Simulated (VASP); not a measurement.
# ZrTaC2 (R-3m) in VASP: notebook

ZrTaC2 is run at these levels: r2SCAN; tasks: single point.

Everything below comes from runs of VASP 6.6.1. Logs are shortened: lines on timing, memory, paths and dates and some standing lists are left out, and cuts for length are marked.

## (1) The cell of the first run

It takes space group R-3m (No. 166, trigonal). Conventional cell: a = 3.233 Å, b = 3.233 Å, c = 15.919 Å, α = 90.00°, β = 90.00°, γ = 120.00°. Zr (site symmetry -3m) has 6 C at 2.33 Å within 3.1 Å. Ta (site symmetry -3m) has 6 C at 2.25 Å within 3.0 Å. Within 3.0 Å of C (site symmetry 3m) lie 3 Ta at 2.25 Å and 3 Zr at 2.33 Å.

## (2) Single point, r2SCAN

POSCAR reads:

```
ZrTaC2
1.0
    1.6162758800      0.9331573200      5.3064719000
   -1.6162758800      0.9331573200      5.3064719000
    0.0000000000     -1.8663146300      5.3064719000
Zr Ta C
1 1 2
Direct
    0.0000000000      0.0000000000      0.0000000000
    0.4999999991      0.4999999991      0.5000000018
    0.7547232289      0.7547232289      0.7547232329
    0.2452767694      0.2452767694      0.2452767707
```

INCAR.step1 reads:

```
SYSTEM = ZrTaC2
ALGO = Normal
EDIFF = 1E-5
ENCUT = 660
GGA = PE
GGA_COMPAT = .FALSE.
ISMEAR = 0
LASPH = .TRUE.
LCHARG = .FALSE.
LREAL = .FALSE.
LWAVE = .TRUE.
NBANDS = 24
NELM = 120
PREC = Accurate
SIGMA = 0.3
```

INCAR.step2 reads:

```
SYSTEM = ZrTaC2
ALGO = Normal
EDIFF = 1E-6
ENCUT = 660
GGA_COMPAT = .FALSE.
ISIF = 2
ISMEAR = 0
ISTART = 1
LASPH = .TRUE.
LCHARG = .FALSE.
LMIXTAU = .TRUE.
LREAL = .FALSE.
LWAVE = .FALSE.
METAGGA = R2SCAN
NBANDS = 24
NELM = 120
PREC = Accurate
SIGMA = 0.3
```

KPOINTS reads:

```
k-points
0
G
  9 9 9
  0 0 0
```

Potentials or basis: VASP PAW PBE potentials, release 64 (Zr_sv, Ta_pv, C).

The run is started by

```console
$ cat potpaw_PBE.64/Zr_sv/POTCAR potpaw_PBE.64/Ta_pv/POTCAR potpaw_PBE.64/C/POTCAR > POTCAR
$ cp INCAR.step1 INCAR
$ mpirun -np 1 vasp_std > vasp.out
$ cp INCAR.step2 INCAR
$ mpirun -np 1 vasp_std > vasp.out
```

OUTCAR:

```text
SYSTEM = ZrTaC2
   EDIFF = 1E-6
   ENCUT = 660
   ISIF = 2
   ISMEAR = 0
   ISTART = 1
   LASPH = .TRUE.
   LREAL = .FALSE.
   METAGGA = R2SCAN
   NELM = 120
   PREC = Accurate

 ion  position               nearest neighbor table
   1  0.000  0.000  0.000-   3 2.33   3 2.33   4 2.33   4 2.33   4 2.33   3 2.33   2 3.24   2 3.24
                             2 3.24   2 3.24   2 3.24   2 3.24
   2  0.500  0.500  0.500-   3 2.25   4 2.25   3 2.25   3 2.25   4 2.25   4 2.25   1 3.24   1 3.24
                             1 3.24   1 3.24   1 3.24   1 3.24
   3  0.755  0.755  0.755-   2 2.25   2 2.25   2 2.25   1 2.33   1 2.33   1 2.33
   4  0.245  0.245  0.245-   2 2.25   2 2.25   2 2.25   1 2.33   1 2.33   1 2.33

  LATTYP: Found a trigonal (rhomboedric) cell.
 ALAT       =     5.6251021617
 COS(alpha) =     0.8348798204

  Lattice vectors:

 A1 = (   1.6162758800,   0.9331573200,   5.3064719000)
 A2 = (  -1.6162758800,   0.9331573200,   5.3064719000)
 A3 = (   0.0000000000,  -1.8663146300,   5.3064719000)

Analysis of symmetry for initial positions (statically):
=====================================================================
 Subroutine PRICEL returns:
 Original cell was already a primitive cell.

 Routine SETGRP: Setting up the symmetry group for a
 trigonal (rhombohedral) supercell.

 Subroutine GETGRP returns: Found 12 space group operations
 (whereof 12 operations were pure point group operations)
 out of a pool of 12 trial point group operations.

The static configuration has the point symmetry D_3d.

Analysis of symmetry for dynamics (positions and initial velocities):
=====================================================================
 Subroutine PRICEL returns:
 Original cell was already a primitive cell.

 Routine SETGRP: Setting up the symmetry group for a
 trigonal (rhombohedral) supercell.

 Subroutine GETGRP returns: Found 12 space group operations
 (whereof 12 operations were pure point group operations)
 out of a pool of 12 trial point group operations.

The dynamic configuration has the point symmetry D_3d.

 Subroutine INISYM returns: Found 12 space group operations
 (whereof 12 operations are pure point group operations),
 and found     1 'primitive' translations

----------------------------------------------------------------------------------------

                                     Primitive cell

  volume of cell :      48.0206

  direct lattice vectors                    reciprocal lattice vectors
     1.616275880  0.933157320  5.306471900     0.309353129  0.178605112  0.062816376
    -1.616275880  0.933157320  5.306471900    -0.309353129  0.178605112  0.062816376
     0.000000000 -1.866314630  5.306471900     0.000000000 -0.357210223  0.062816376

  length of vectors
     5.625102162  5.625102162  5.625102161     0.362691385  0.362691385  0.362691385

  position of ions in fractional coordinates (direct lattice)
     0.000000000  0.000000000  0.000000000
     0.499999999  0.499999999  0.500000002
     0.754723229  0.754723229  0.754723233
     0.245276769  0.245276769  0.245276771

  ion indices of the primitive-cell ions
   primitive index   ion index
                 1           1
                 2           2
                 3           3
                 4           4

----------------------------------------------------------------------------------------

 KPOINTS: k-points

Automatic generation of k-mesh.
 Grid dimensions read from file:
 generate k-points for:    9    9    9

 Generating k-lattice:

  Cartesian coordinates                     Fractional coordinates (reciprocal lattice)
     0.034372570  0.019845012  0.006979597     0.111111111  0.000000000  0.000000000
    -0.034372570  0.019845012  0.006979597     0.000000000  0.111111111  0.000000000
     0.000000000 -0.039690025  0.006979597     0.000000000  0.000000000  0.111111111

  Length of vectors
     0.040299043  0.040299043  0.040299043

  Shift w.r.t. Gamma in fractional coordinates (k-lattice)
     0.000000000  0.000000000  0.000000000

 Subroutine IBZKPT returns following result:
 ===========================================

 Found     85 irreducible k-points:

 Following reciprocal coordinates:
            Coordinates               Weight
  0.000000  0.000000  0.000000      1.000000
  0.111111 -0.000000 -0.000000      6.000000
  0.222222 -0.000000 -0.000000      6.000000
  0.333333 -0.000000  0.000000      6.000000
  0.444444 -0.000000 -0.000000      6.000000
  0.111111  0.111111 -0.000000      6.000000
[... 16 lines left out ...]
 -0.333333  0.333333  0.000000      6.000000
  0.444444  0.444444 -0.000000      6.000000
 [... further k-points ...]
   k-points           NKPTS =     85   k-points in BZ     NKDIM =     85   number of bands    NBANDS=     24
   number of dos      NEDOS =    301   number of ions     NIONS =      4
   total plane-waves  NPLWV = 110592
   dimension x,y,z NGX =    48 NGY =   48 NGZ =   48
   dimension x,y,z NGXF=    96 NGYF=   96 NGZF=   96
   ions per type =               1   1   2
   NGX,Y,Z   is equivalent  to a cutoff of  14.19, 14.19, 14.19 a.u.
   NGXF,Y,Z  is equivalent  to a cutoff of  28.37, 28.37, 28.37 a.u.
 SYSTEM =  ZrTaC2
   PREC   = accura    normal or accurate (medium, high low for compatibility)
   ISTART =      1    job   : 0-new  1-cont  2-samecut
   ICHARG =      0    charge: 1-file 2-atom 10-const
   ISPIN  =      1    spin polarized calculation?
   LNONCOLLINEAR =      F non collinear calculations
   LSORBIT =      F    spin-orbit coupling
   LASPH  =      T    aspherical Exc in radial PAW
   ENCUT  =  660.0 eV  48.51 Ry    6.96 a.u.  11.78 11.78 11.78*2*pi/ulx,y,z
   NELM   =    120;   NELMIN=  2; NELMDL=  0     # of ELM steps
   EDIFF  = 0.1E-05   stopping-criterion for ELM
   LREAL  =      F    real-space projection
   EDIFFG = 0.1E-04   stopping-criterion for IOM
   NSW    =      0    number of steps for IOM
   IBRION =     -1    ionic relax: 0-MD 1-quasi-New 2-CG
   NFREE  =      0    steps in history (QN), initial steepest desc. (CG)
   ISIF   =      2    stress and relaxation
   ISYM   =      2    0-nonsym 1-usesym 2-fastsym
   POTIM  = 0.5000    time-step for ionic-motion
   TEBEG  =    0.0;   TEEND  =   0.0 temperature during run
   PSTRESS=    0.0 pullay stress
   NELECT =      31.0000    total number of electrons
   NUPDOWN=      -1.0000    fix difference up-down
   EMIN   =  10.00;   EMAX   =-10.00  energy-range for DOS
   EFERMI =   0.00;   METHOD = LEGACY
   ISMEAR =     0;   SIGMA  =   0.30  broadening in eV -4-tet -1-fermi 0-gaus
   EFERMI_NEDOS =   21; number of points for ismear=-14 and -15
   IALGO  =     38    algorithm
   IMIX   =      4    mixing-type and parameters
     AMIX     =   0.40;   BMIX     =  1.00
     AMIX_MAG =   1.60;   BMIX_MAG =  1.00
  volume/ion in A,a.u.               =      12.01        81.01
  Fermi-wavevector in a.u.,A,eV,Ry     =   1.414880  2.673735 27.237300  2.001885
  Thomas-Fermi vector in A             =   2.536376
   LORBIT       =      0    0 simple, 1 ext, 2 COOP (PROOUT), +10 PAW based schemes
   METAGGA = R2SCAN    functional components
   LHFCALC =     F    Hartree Fock is set to
   AEXX    =    0.0000 exact exchange contribution
   IVDW    =     0    specifies the selected vdW correction
   LEPSILON=     F    determine dielectric tensor
   LRPA    =     F    only Hartree local field effects (RPA)
 non-spin polarized calculation
 Gauss-broadening in eV      SIGMA  =   0.30
  energy-cutoff  :      660.00
  volume of cell :       48.02
 maximum number of plane-waves:      1868
   NGX = 23   NGY = 23   NGZ = 23

 number of electron      31.0000001 magnetization

 Free energy of the ion-electron system (eV)
  ---------------------------------------------------
  ext. energy  EPLUGINS =         0.00000000
  ---------------------------------------------------
  free energy    TOTEN  =       -94.82749120 eV

  energy without entropy =      -94.77580082  energy(sigma->0) =      -94.80164601

 E-fermi :   9.3908     XC(G=0): -13.5604

 val. band max:        9.3672647211   @ k =  -0.3333   0.1111   0.1111
 cond. band min:       9.4025760438   @ k =   0.3333   0.1111   0.0000
 fundamental gap:      0.0353113227
 Fermi energy:         9.3907807690

 k-point     1 :       0.0000    0.0000    0.0000
  band No.  band energies     occupation
      1     -41.1724      2.00000
      2     -27.1042      2.00000
      3     -26.8806      2.00000
      4     -26.8806      2.00000
      5     -18.7215      2.00000
      6     -18.1942      2.00000
[... 16 lines left out ...]
     23      13.8361      0.00000
     24      15.5208      0.00000

 k-point     2 :       0.1111   -0.0000   -0.0000
  band No.  band energies     occupation
      1     -41.1609      2.00000
      2     -27.0938      2.00000
      3     -26.9328      2.00000
      4     -26.8924      2.00000
      5     -18.7035      2.00000
      6     -18.2997      2.00000
[... 16 lines left out ...]
     23      13.5834      0.00000
     24      16.5974      0.00000

 k-point     3 :       0.2222   -0.0000   -0.0000
  band No.  band energies     occupation
      1     -41.1317      2.00000
      2     -27.0698      2.00000
      3     -27.0605      2.00000
      4     -26.9222      2.00000
      5     -18.6578      2.00000
      6     -18.5576      2.00000
[... 16 lines left out ...]
     23      15.1759      0.00000
     24      16.5587      0.00000

 k-point     4 :       0.3333   -0.0000    0.0000
  band No.  band energies     occupation
      1     -41.0983      2.00000
      2     -27.2073      2.00000
      3     -27.0370      2.00000
      4     -26.9559      2.00000
      5     -18.8404      2.00000
      6     -18.6016      2.00000
[... 16 lines left out ...]
     23      15.8416      0.00000
     24      16.7250      0.00000

 k-point     5 :       0.4444   -0.0000   -0.0000
  band No.  band energies     occupation
      1     -41.0764      2.00000
      2     -27.2994      2.00000
      3     -27.0173      2.00000
      4     -26.9777      2.00000
      5     -19.0169      2.00000
      6     -18.5656      2.00000
[... 451 lines left out ...]
 k-point    22 :      -0.4444    0.3333    0.0000
  band No.  band energies     occupation
      1     -41.0666      2.00000
      2     -27.2479      2.00000
      3     -27.0859      2.00000
      4     -27.0117      2.00000
      5     -18.9004      2.00000
      6     -18.5908      2.00000
[... 16 lines left out ...]
     23      16.6245      0.00000
     24      16.8635      0.00000

 k-point    23 :      -0.3333    0.3333    0.0000
  band No.  band energies     occupation
      1     -41.0607      2.00000
      2     -27.1832      2.00000
      3     -27.1815      2.00000
      4     -27.0064      2.00000
      5     -18.7811      2.00000
      6     -18.7751      2.00000
[... 16 lines left out ...]
     23      16.6664      0.00000
     24      16.8013      0.00000

 k-point    24 :       0.4444    0.4444   -0.0000
  band No.  band energies     occupation
      1     -41.0762      2.00000
      2     -27.3024      2.00000
      3     -27.0207      2.00000
      4     -26.9781      2.00000
      5     -19.0039      2.00000
      6     -18.5508      2.00000
[... 16 lines left out ...]
     23      16.0950      0.00000
     24      17.1325      0.00000

 [... further k-points ...]
[... 5 lines left out ...]
  --------------------------------------------------------------------------------------
  -------------------------------------------------------------------------------------
  Total       -0.0038959     -0.0038959      0.0668146     -0.0000000      0.0000000      0.0000000
  in kB       -0.1299855     -0.1299855      2.2292283     -0.0000000      0.0000000      0.0000000
  external PRESSURE =       0.6564191 kB  Pullay stress =       0.0000000 kB

 VOLUME and BASIS-vectors are now :
 -----------------------------------------------------------------------------
  energy-cutoff  :      660.00
  volume of cell :       48.02
      direct lattice vectors                 reciprocal lattice vectors
     1.616275880  0.933157320  5.306471900     0.309353129  0.178605112  0.062816376
    -1.616275880  0.933157320  5.306471900    -0.309353129  0.178605112  0.062816376
     0.000000000 -1.866314630  5.306471900     0.000000000 -0.357210223  0.062816376

 POSITION                                       TOTAL-FORCE (eV/Angst)
 -----------------------------------------------------------------------------------
      0.00000      0.00000      0.00000         0.000000     -0.000000     -0.000000
      0.00000     -0.00000      7.95971        -0.000000      0.000000     -0.000000
      0.00000      0.00000     12.01475         0.000000     -0.000000     -0.007615
      0.00000      0.00000      3.90466         0.000000      0.000000      0.007615
 -----------------------------------------------------------------------------------
    total drift:                                0.000000      0.000004     -0.000000

  FREE ENERGIE OF THE ION-ELECTRON SYSTEM (eV)
  ---------------------------------------------------
  free  energy   TOTEN  =       -94.8274911970 eV

  energy  without entropy=      -94.7758008158  energy(sigma->0) =      -94.80164601
```

It took 8.3 min on 1 thread of Intel Xeon 6975P-C (Granite Rapids), shared host; peak memory 0.47 GiB.

What came out:

| Quantity | Value |
| --- | --- |
| Free energy | -94.8275 eV |
| Pressure | 0.1 GPa |
| Largest force | 0.008 eV/Å |
| Band gap on the k mesh | zero (an odd number of electrons rules out a gap without spin polarisation) |

Forces on the atoms (eV/Å):
```
Zr   0.000  0.000  0.000
Ta   0.000  0.000  0.000
C    0.000  0.000 -0.008
C    0.000  0.000  0.008
```

Levels at points of the mesh, in eV from the Fermi level:
```
           k point  band 13  band 14  band 15  band 16  band 17  band 18  band 19  band 20
(0.00, 0.00, 0.00)    -0.27    -0.27    -0.25    -0.04    -0.03    -0.03     1.61     1.61
```

Caveat: so wide a smearing shifts energies and pressures; the PAW data sets were made with another functional, which shifts forces and pressure a little; spin-orbit coupling is left out, which moves the levels of the heavy elements.

(Continued in part 2 of 2.)
